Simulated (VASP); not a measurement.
# Rb2BrCl with rev-vdW-DF2: from relaxation to properties, part 2 of 2

Wanted: the relaxed cell of Rb2BrCl and its properties. The cell is invented: it takes the structure of a Materials Project entry for K2BrCl (space group 166 there), with some of its atoms replaced by other elements, volume scaled by an estimate. It may not be a known or stable phase.

VASP 6.6.1, plane waves and PAW; the level of theory is named at each step.

So far, least gap on mesh and path (eV): step 5 (bands along the symmetry lines (rev-vdW-DF2)) 4.28. The relaxed cell has a = 4.747, c = 23.310 Å (conventional setting).

## 7. Bands along the symmetry lines (rev-vdW-DF2 + SOC)

This step: rev-vdW-DF2, spin-orbit coupling; plane waves and PAW (Rb_sv, Br, Cl); invented cell (VASP 6.6.1).

The mesh alone shows little of the dispersion and can miss band extrema, so KPOINTS_OPT adds a path through the symmetry points after the self-consistent cycle. Spin-orbit coupling needs spinors and the noncollinear program, where each band holds one electron.

The input, INCAR:

```
SYSTEM = Rb2BrCl
PREC = Accurate
ENCUT = 400
EDIFF = 1E-06
NELM = 100
ISMEAR = -1
SIGMA = 0.05
LREAL = .FALSE.
ALGO = Normal
GGA = MK
AGGAC = 0
LUSE_VDW = .TRUE.
PARAM1 = 0.1234
PARAM2 = 0.711357
ZAB_VDW = -1.8867
LASPH = .TRUE.
LNONCOLLINEAR = .TRUE.
MAGMOM = 0 0 0 0 0 0 0 0 0 0 0 0
NBANDS = 44
GGA_COMPAT = .FALSE.
LSORBIT = .TRUE.
LORBIT = 11
LWAVE = .FALSE.
LCHARG = .FALSE.
KPAR = 2
```

The input, POSCAR:

```
Rb2BrCl
1.0
    2.3733033822      1.3702270195      7.7701607124
   -2.3733033822      1.3702270195      7.7701607124
    0.0000000000     -2.7404550672      7.7701607149
Rb Br Cl
2 1 1
Direct
    0.7460893409      0.7460893409      0.7460893409
    0.2539106591      0.2539106591      0.2539106591
    0.5000000000      0.5000000000      0.5000000000
    0.0000000000      0.0000000000      0.0000000000
```

The input, KPOINTS:

```
Automatic mesh
0
Gamma
4 4 4
0 0 0
```

The input, KPOINTS_OPT:

```
Line mode
16
Line-mode
Reciprocal
  0.00000000   0.00000000   0.00000000 GAMMA
  0.50000000   0.00000000   0.00000000 L

  0.50000000   0.00000000   0.00000000 L
  0.50000000   0.18739832  -0.18739832 B1

  0.81260168   0.50000000   0.18739832 B
  0.50000000   0.50000000   0.50000000 Z

  0.50000000   0.50000000   0.50000000 Z
  0.00000000   0.00000000   0.00000000 GAMMA

  0.00000000   0.00000000   0.00000000 GAMMA
  0.34369916   0.00000000  -0.34369916 X

  0.65630084   0.34369916   0.00000000 Q
  0.50000000   0.50000000   0.00000000 F

  0.50000000   0.50000000   0.00000000 F
  0.65630084   0.65630084   0.18739832 P1

  0.65630084   0.65630084   0.18739832 P1
  0.50000000   0.50000000   0.50000000 Z

  0.50000000   0.00000000   0.00000000 L
  0.81260168   0.34369916   0.34369916 P
```

Potentials, in the order of the species: Rb_sv, Br and Cl (PBE family, release 64).

Command:

```sh
mpirun -np 2 vasp_ncl
```

The job ended after 20 min (2 MPI ranks of Intel Xeon 6975P-C (Granite Rapids), shared host; peak memory 4.1 GiB; 40 min of CPU time).

This step gave:

- SCF cycles: 14
- bands: 44
- irreducible k-points: 13
- free energy (TOTEN): -6.233 eV
- Fermi energy: -0.5339 eV
- pressure: -0.02110 GPa
- least gap on mesh and path: 4.133 eV
- least direct gap on mesh and path: 4.133 eV

On-site spin-orbit energy by atom:

```
atom  on-site spin-orbit energy (eV)
 Rb1                         -0.0524
 Rb2                         -0.0524
 Br3                         -0.0520
 Cl4                         -0.0031
```

The electronic bands at the labelled points (eV, zero at the valence-band top; v1 is the highest filled band, c1 the lowest empty one):

```
          point     v4     v3     v2     v1    c1    c2    c3    c4
              Γ  -0.11  -0.11   0.00   0.00  4.13  4.13  6.69  6.69
0.53 of the way  -0.34  -0.34  -0.15  -0.15  5.37  5.37  6.50  6.50
              L  -0.46  -0.46  -0.21  -0.21  6.24  6.24  6.28  6.28
0.53 of the way  -0.43  -0.43  -0.29  -0.29  6.69  6.69  6.71  6.71
             B1  -0.42  -0.42  -0.33  -0.33  6.45  6.45  6.62  6.62
      jump to B  -0.42  -0.42  -0.33  -0.33  6.45  6.45  6.62  6.62
0.47 of the way  -0.31  -0.31  -0.20  -0.20  6.14  6.14  6.19  6.19
              Z  -0.27  -0.27  -0.05  -0.05  5.39  5.39  5.45  5.45
0.47 of the way  -0.20  -0.20  -0.03  -0.03  4.56  4.56  6.30  6.30
              Γ  -0.11  -0.11   0.00   0.00  4.13  4.13  6.69  6.69
0.47 of the way  -0.36  -0.36  -0.18  -0.18  5.46  5.46  6.79  6.79
              X  -0.42  -0.42  -0.34  -0.34  6.44  6.44  6.87  6.87
      jump to Q  -0.42  -0.42  -0.34  -0.34  6.44  6.44  6.87  6.87
0.47 of the way  -0.40  -0.40  -0.27  -0.27  5.76  5.76  6.78  6.78
              F  -0.38  -0.38  -0.18  -0.18  5.40  5.40  6.73  6.73
0.53 of the way  -0.38  -0.38  -0.18  -0.18  5.43  5.43  6.74  6.74
             P1  -0.39  -0.39  -0.18  -0.18  5.50  5.50  6.75  6.75
0.47 of the way  -0.30  -0.30  -0.14  -0.14  5.92  5.92  5.96  5.96
              Z  -0.27  -0.27  -0.05  -0.05  5.39  5.39  5.45  5.45
      jump to L  -0.46  -0.46  -0.21  -0.21  6.24  6.24  6.28  6.28
0.47 of the way  -0.44  -0.44  -0.20  -0.20  5.83  5.83  6.65  6.65
              P  -0.39  -0.39  -0.18  -0.18  5.50  5.50  6.75  6.75
```

Of the projections kept (Rb, Br, Cl), the largest for each band there; the rest of the weight can lie on other orbitals:

```
point       v4       v3       v2       v1       c1       c2       c3       c4
    Γ  Br 0.78  Br 0.78  Br 0.91  Br 0.91  Rb 0.49  Rb 0.49  Rb 0.61  Rb 0.61
    L  Br 0.95  Br 0.95  Br 0.96  Br 0.96  Rb 0.65  Rb 0.65  Rb 0.85  Rb 0.85
   B1  Br 0.87  Br 0.87  Br 0.94  Br 0.94  Rb 0.69  Rb 0.69  Rb 0.64  Rb 0.64
    B  Br 0.87  Br 0.87  Br 0.94  Br 0.94  Rb 0.69  Rb 0.69  Rb 0.64  Rb 0.64
    Z  Br 0.98  Br 0.98  Br 0.98  Br 0.98  Rb 0.38  Rb 0.38  Rb 0.40  Rb 0.40
    Γ  Br 0.78  Br 0.78  Br 0.91  Br 0.91  Rb 0.49  Rb 0.49  Rb 0.61  Rb 0.61
```

The gap moves by -0.15 eV against rev-vdW-DF2, which ran on another mesh.

On this path the gap is direct, 4.13 eV, with the valence top at Γ and the conduction bottom at Γ.

## 8. Optical spectrum (rev-vdW-DF2)

This step: rev-vdW-DF2; plane waves and PAW (Rb_sv, Br, Cl); invented cell (VASP 6.6.1).

LOPTICS sums transitions from filled to empty bands. The mesh is finer than in the run before. NBANDS is raised for it.

Changes to INCAR since step 7:

```diff
@@ -16,7 +16,3 @@
 LASPH = .TRUE.
-LNONCOLLINEAR = .TRUE.
-MAGMOM = 0 0 0 0 0 0 0 0 0 0 0 0
-NBANDS = 44
-GGA_COMPAT = .FALSE.
-LSORBIT = .TRUE.
+NBANDS = 48
 LORBIT = 11
@@ -25 +21,4 @@
 KPAR = 2
+LOPTICS = .TRUE.
+NEDOS = 1500
+CSHIFT = 0.1
```

POSCAR is that of step 7.

The input, KPOINTS:

```
Automatic mesh
0
Gamma
7 7 7
0 0 0
```

Command:

```sh
mpirun -np 2 vasp_std
```

The job ended after 5 min (2 MPI ranks; peak memory 2.5 GiB; 10 min of CPU time).

These are independent-particle spectra without excitons or local fields, and fine structure depends on the mesh and on CSHIFT.

This step gave:

```yaml
scf_cycles: 13
bands: 48
irreducible_k_points: 44
free_energy_toten: -6.153 eV
fermi_energy: -0.6495 eV
pressure: -0.02370 GPa
```

The imaginary dielectric function has structure finer than the step of the table below, so its rows give means over 1 eV, whole bins alone (the curve runs from 0 to 25.0 eV). Peaks (eV: height): xx 7.0: 3.17, 9.3: 3.78, 14.9: 2.69, 17.6: 2.41, 19.6: 1.82; zz 7.1: 3.39, 9.5: 3.75, 14.9: 2.82, 17.6: 2.46, 19.6: 1.83.

Imaginary dielectric function against photon energy; means over each step:

```
photon energy (eV)       xx       zz
                 1  0.00490  0.00493
                 2   0.0113   0.0113
                 3   0.0228   0.0226
                 4    0.101   0.0818
                 5    0.561    0.573
                 6     1.54     1.64
                 7     3.00     3.01
                 8     2.01     1.96
                 9     2.90     3.01
                10     2.80     2.68
                11     1.31     1.31
                12    0.955    0.932
                13    0.856    0.845
                14     1.07     1.10
                15     2.43     2.43
                16     1.48     1.46
                17     1.62     1.65
                18     2.00     1.99
                19     1.34     1.32
                20     1.16     1.14
                21    0.596    0.593
                22    0.263    0.281
                23    0.326    0.328
                24    0.206    0.211
```

Real dielectric function against photon energy:

```
photon energy (eV)      xx      zz
                 0    2.73    2.73
                 1    2.75    2.76
                 2    2.83    2.83
                 3    2.99    2.99
                 4    3.34    3.34
                 5    3.66    3.74
                 6    4.20    4.16
                 7    3.02    3.16
                 8    1.58    1.81
                 9    2.99    2.70
                10   0.191  0.0846
                11   0.248   0.313
                12    1.02   0.990
                13    1.27    1.18
                14    2.09    1.99
                15    1.23    1.18
                16   0.338   0.336
                17    1.38    1.39
                18  -0.111  -0.166
                19   0.160   0.177
                20  -0.644  -0.571
                21  -0.138  -0.211
                22  0.0426  0.0579
                23   0.138   0.131
                24   0.225   0.227
```

The mean of ε2 over directions passes 5 % of its top at 4.38 eV, against a least direct gap of 4.28 eV on this mesh, so absorption sets in close to the direct gap.

## 9. Band structure (TB-mBJ)

This step: TB-mBJ; plane waves and PAW (Rb_sv, Br, Cl); invented cell (VASP 6.6.1).

The mesh alone shows little of the dispersion and can miss band extrema, so KPOINTS_OPT adds a path through the symmetry points after the self-consistent cycle. TB-mBJ is a local potential fitted to gaps: it costs far less than a hybrid but gives no energy.

The input, INCAR:

```
SYSTEM = Rb2BrCl
PREC = Accurate
ENCUT = 400
EDIFF = 1E-06
NELM = 150
ISMEAR = -1
SIGMA = 0.05
LREAL = .FALSE.
ALGO = Normal
METAGGA = MBJ
LASPH = .TRUE.
NBANDS = 30
LORBIT = 11
LWAVE = .FALSE.
LCHARG = .FALSE.
KPAR = 2
```

POSCAR is that of step 8.

The input, KPOINTS:

```
Automatic mesh
0
Gamma
5 5 5
0 0 0
```

KPOINTS_OPT is that of step 7.

Command:

```sh
mpirun -np 2 vasp_std
```

Elapsed: 14 min, on 2 MPI ranks; peak memory 0.88 GiB.

The electronic loop ended without reaching EDIFF, so its numbers are not used.

## 10. Band structure (rev-vdW-DF2), changed input

This step: rev-vdW-DF2, spin-polarised from a ferromagnetic start; plane waves and PAW (Rb_sv, Br, Cl); invented cell (VASP 6.6.1).

This run is made with a changed input; what comes of it follows.

The input, INCAR:

```
SYSTEM = Rb2BrCl
PREC = Accurate
ENCUT = 400
EDIFF = 1E-06
NELM = 95
ISMEAR = -1
SIGMA = 0.05
LREAL = .FALSE.
ALGO = Normal
GGA = MK
AGGAC = 0
LUSE_VDW = .TRUE.
PARAM1 = 0.1234
PARAM2 = 0.711357
ZAB_VDW = -1.8867
LASPH = .TRUE.
NBANDS = 30
LORBIT = 11
LWAVE = .FALSE.
LCHARG = .FALSE.
KPAR = 2
ISPIN = 2
MAGMOM = 1.0 1.0 1.0
```

POSCAR is that of step 9.

KPOINTS is that of step 9.

KPOINTS_OPT is that of step 9.

Command:

```sh
mpirun -np 2 vasp_std
```

Wall time 2.6 s (2 MPI ranks).

VASP stopped before it finished a first electronic cycle.

VASP's message: “ERROR: You have set 3 value(s) for MAGMOM; however for spin-polarized calculations (ISPIN=2), MAGMOM has to be a list of”. No number of this run is used.

The fault in the input: wrong count of starting moments (ISPIN = 2 and MAGMOM = "1.0 1.0 1.0"). MAGMOM needs one number an atom.

## 11. Outcome

```yaml
relaxed_volume: 37.90 Å³/atom
relaxed_conventional_cell_a_b_c: 4.747, 4.747, 23.310 Å; angles 90.0, 90.0, 120.0°
space_group_after_relaxing_within_0p02_a: R-3m (No. 166)
band_gap: 4.28 eV, direct
gap_among_the_points_of_the_dos_mesh_alone_an_upper_bound: 4.28 eV
band_gap_rev_vdw_df2_soc: 4.13 eV, direct
strongest_peak_of_eps_2_mean_over_directions: 9.33 eV
eps_1_at_zero_frequency_no_local_fields_mean: 2.73
```

With rev-vdW-DF2, Rb2BrCl relaxes to 37.90 Å³/atom in space group R-3m (held by the symmetry of the run) and has a direct gap of 4.28 eV. Not obtained: band structure (TB-mBJ), because the run did not converge. Bands along the symmetry lines (rev-vdW-DF2): On this path the gap is direct, 4.28 eV, with the valence top at Γ and the conduction bottom at Γ. Bands along the symmetry lines (rev-vdW-DF2 + SOC): On this path the gap is direct, 4.13 eV, with the valence top at Γ and the conduction bottom at Γ. Semilocal functionals usually underestimate gaps. No search among competing phases was made. All values are for a static lattice at zero temperature.

[Lines on the potential files, build, host, timing and source positions are cut from VASP's logs without a mark.]

[Logs are printed without paths, hosts, clocks, repeated set-up lines and the standing remarks that a program may print on its own settings, such as how far it seeks lower states.]

[Hosts, paths, dates, database ids (printed as entryN), source tags and the programs' standing remarks are cut or masked in the printed files.]

[A measured line is paired with the nearest computed mode of its activity, which favours agreement.]

[In band tables of VASP the shares of atoms and orbitals are scaled to a sum of 1 inside the atoms' spheres.]
